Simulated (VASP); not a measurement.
# LuF3 (P-3m1) in VASP: a series of runs, part 2 of 2

VASP 6.6.1.

### Step 3. Single point, PBEsol

This run uses another cell than the first one, of 12.56 Å³/atom, 1.029 times its volume.

File INCAR:

```
SYSTEM = LuF3
PREC = Accurate
ENCUT = 520
EDIFF = 1E-6
ISMEAR = 0
SIGMA = 0.01
LREAL = .FALSE.
LASPH = .TRUE.
NELM = 100
ALGO = Normal
ISIF = 2
LWAVE = .FALSE.
LCHARG = .TRUE.
GGA = PS
LELF = .TRUE.
LVHAR = .TRUE.
NBANDS = 31
```

File KPOINTS:

```
regular mesh
0
G
  5 5 4
  0 0 0
```

File POSCAR:

```
LuF3
1.0
    3.7468088899      0.0000000000      0.0000000000
   -1.8733995355      3.2448241427      0.0000000000
    0.0000000000      0.0000000000      4.1310249754
Lu F
1 3
Direct
    0.0000000000      0.0000000000      0.5000000000
    0.3333333333      0.6666666667      0.6099900000
    0.6666666667      0.3333333333      0.3900100000
    0.0000000000      0.0000000000      0.0000000000
```

Potentials or basis: VASP PAW PBE potentials, release 64 (Lu, F).

Launch:

```
$ cat potpaw_PBE.64/Lu/POTCAR potpaw_PBE.64/F/POTCAR > POTCAR
$ mpirun -np 1 vasp_std > vasp.out
```

OUTCAR:

```text
SYSTEM = LuF3
   PREC = Accurate
   ENCUT = 520
   EDIFF = 1E-6
   ISMEAR = 0
   LREAL = .FALSE.
   LASPH = .TRUE.
   NELM = 100
   ISIF = 2
   GGA = PS

 ion  position               nearest neighbor table
   1  0.000  0.000  0.500-   4 2.07   4 2.07   2 2.21   3 2.21   3 2.21   2 2.21   3 2.21   2 2.21

   2  0.333  0.667  0.610-   1 2.21   1 2.21   1 2.21
   3  0.667  0.333  0.390-   1 2.21   1 2.21   1 2.21
   4  0.000  0.000  0.000-   1 2.07   1 2.07

  LATTYP: Found a hexagonal cell.
 ALAT       =     3.7468088899
[... 768 lines left out ...]
  --------------------------------------------------------------------------------------
  -------------------------------------------------------------------------------------
  Total        4.2137376      4.2137180      5.0333595      0.0000064      0.0000000     -0.0000000
  in kB      134.4211300    134.4205054    160.5676338      0.0002034      0.0000000     -0.0000000
  external PRESSURE =     143.1364231 kB  Pullay stress =       0.0000000 kB

 VOLUME and BASIS-vectors are now :
 -----------------------------------------------------------------------------
  energy-cutoff  :      520.00
  volume of cell :       50.22
      direct lattice vectors                 reciprocal lattice vectors
     3.746808890  0.000000000  0.000000000     0.266893783  0.154091152  0.000000000
    -1.873399535  3.244824143  0.000000000     0.000000000  0.308183111  0.000000000
     0.000000000  0.000000000  4.131024975     0.000000000  0.000000000  0.242070674

 POSITION                                       TOTAL-FORCE (eV/Angst)
 -----------------------------------------------------------------------------------
      0.00000      0.00000      2.06551        -0.000000      0.000000      0.000000
      0.00000      2.16322      2.51988         0.000000     -0.000000      0.404562
      1.87341      1.08161      1.61114        -0.000000      0.000000     -0.404562
      0.00000      0.00000      0.00000         0.000000      0.000000      0.000000
 -----------------------------------------------------------------------------------
    total drift:                               -0.000000      0.000000     -0.000000

  FREE ENERGIE OF THE ION-ELECTRON SYSTEM (eV)
  ---------------------------------------------------
  free  energy   TOTEN  =       -26.5641720392 eV

  energy  without entropy=      -26.5641720392  energy(sigma->0) =      -26.56417204
```

stdout:

```text
POSCAR found type information on POSCAR LuF
 POSCAR found :  2 types and       4 ions
 scaLAPACK will be used
 -----------------------------------------------------------------------------
|                                                                             |
|                                                                             |
|     You enforced a specific xc type in the INCAR file but a different       |
|     I HOPE YOU KNOW WHAT YOU ARE DOING!                                     |
|                                                                             |
 -----------------------------------------------------------------------------

 LDA part: xc-table for (Slater+PW92), standard interpolation
 POSCAR, INCAR and KPOINTS ok, starting setup
 FFT: planning ... GRIDC
 FFT: planning ... GRID_SOFT
 FFT: planning ... GRID
 WAVECAR not read
 entering main loop
```

It used 46 s of CPU time on 1 thread of AMD EPYC 7R13 Processor (Zen 3) (shared host).

What came out:

| Property | Result |
| --- | --- |
| Free energy | -26.5642 eV |
| Pressure | 14.3 GPa |
| Largest force | 0.405 eV/Å |
| Band gap on the k mesh | 6.47 eV, indirect (least direct gap 6.58 eV) |

Forces in eV/Å, atoms in the order of the input:
```
Lu   0.000  0.000  0.000
F    0.000  0.000  0.405
F    0.000  0.000 -0.405
F    0.000  0.000  0.000
```

Stress tensor (GPa, compression positive):
```
13.44  0.00  0.00
 0.00 13.44  0.00
 0.00  0.00 16.06
```

Levels at points of the mesh, in eV from the valence-band top:
```tsv
k point	band 21	band 22	band 23	band 24	band 25	band 26
(0.00, 0.00, 0.00)	-0.38	-0.38	-0.11	6.47	7.59	7.59
(0.00, 0.00, 0.50)	-0.64	-0.55	-0.55	8.71	8.71	9.28
```

Caveat: the PAW data sets were made with another functional, which shifts forces and pressure a little; spin-orbit coupling is left out, which moves the levels of the heavy elements. A k mesh can miss the band edges.

### Step 4. Single point, PBEsol

This run uses another cell than the first one, of 12.91 Å³/atom, 1.058 times its volume.

File INCAR:

```
SYSTEM = LuF3
ALGO = Normal ; EDIFF = 1E-7
ENCUT = 520 ; GGA = PS
ISIF = 2 ; ISMEAR = 0
LASPH = .TRUE. ; LCHARG = .FALSE.
LREAL = .FALSE. ; LWAVE = .FALSE.
NBANDS = 31 ; NELM = 60
PREC = Accurate ; SIGMA = 0.01
```

File KPOINTS:

```
k-points
0
G
  5 5 4
  0 0 0
```

File POSCAR:

```
LuF3
1.0
    3.7816649277      0.0000000000      0.0000000000
   -1.8908275087      3.2750102868      0.0000000000
    0.0000000000      0.0000000000      4.1694553216
Lu F
1 3
Direct
    0.0000000000      0.0000000000      0.5000000000
    0.3333333333      0.6666666667      0.6099900000
    0.6666666667      0.3333333333      0.3900100000
    0.0000000000      0.0000000000      0.0000000000
```

Launch:

```
$ cat potpaw_PBE.64/Lu/POTCAR potpaw_PBE.64/F/POTCAR > POTCAR
$ mpirun -np 1 vasp_std > vasp.out
```

It used 78 s of CPU time on 1 thread of AMD EPYC 7R13 Processor (Zen 3), with other jobs on the host.

It converged, with:

```
Free energy            : -26.6718 eV
Pressure               : 9.4 GPa
Largest force          : 0.267 eV/Å
Band gap on the k mesh : 6.50 eV, indirect (least direct gap 6.62 eV)
```

Forces on the atoms (eV/Å):
```
Lu   0.000  0.000  0.000
F    0.000  0.000  0.267
F    0.000  0.000 -0.267
F    0.000  0.000  0.000
```

Stress tensor (GPa, compression positive):
```
 8.80  0.00  0.00
 0.00  8.80  0.00
 0.00  0.00 10.71
```

Levels at points of the mesh, in eV from the valence-band top:
| k point | band 19 | band 20 | band 21 | band 22 | band 23 | band 24 | band 25 | band 26 | band 27 | band 28 |
| --- | --- | --- | --- | --- | --- | --- | --- | --- | --- | --- |
| (0.00, 0.00, 0.00) | -0.69 | -0.68 | -0.36 | -0.36 | -0.11 | 6.50 | 7.66 | 7.66 | 10.84 | 11.82 |
| (0.00, 0.00, 0.50) | -0.81 | -0.73 | -0.65 | -0.54 | -0.54 | 8.72 | 8.72 | 9.16 | 9.40 | 11.99 |

Caveat: the PAW data sets were made with another functional, which shifts forces and pressure a little; spin-orbit coupling is left out, which moves the levels of the heavy elements. As with any semilocal functional, this PBEsol gap is likely too small.

### Step 5. Summary

| cell | gap on the mesh (eV) | pressure (GPa) | largest force (eV/Å) |
| --- | --- | --- | --- |
| a = 3.711, b = 3.711, c = 4.092 Å, angles 90.0, 90.0, 120.0°, 4 atoms | 6.43 | 19.8 | 0.56 |
| a = 3.747, b = 3.747, c = 4.131 Å, angles 90.0, 90.0, 120.0°, 4 atoms | 6.47 | 14.3 | 0.40 |
| a = 3.782, b = 3.782, c = 4.169 Å, angles 90.0, 90.0, 120.0°, 4 atoms | 6.50 | 9.4 | 0.27 |

Alike in all rows: task single point; level PBEsol; potentials or basis VASP PAW PBE potentials, release 64 (Lu, F); no spin polarisation; k mesh 5 × 5 × 4; cutoff (eV) 520; smearing gaussian 0.01 eV.

Caveats: the PAW data sets were made with another functional, which shifts forces and pressure a little; spin-orbit coupling is left out, which moves the levels of the heavy elements.

Total energies depend on the potentials used, so only differences within one code and one set of settings carry meaning.
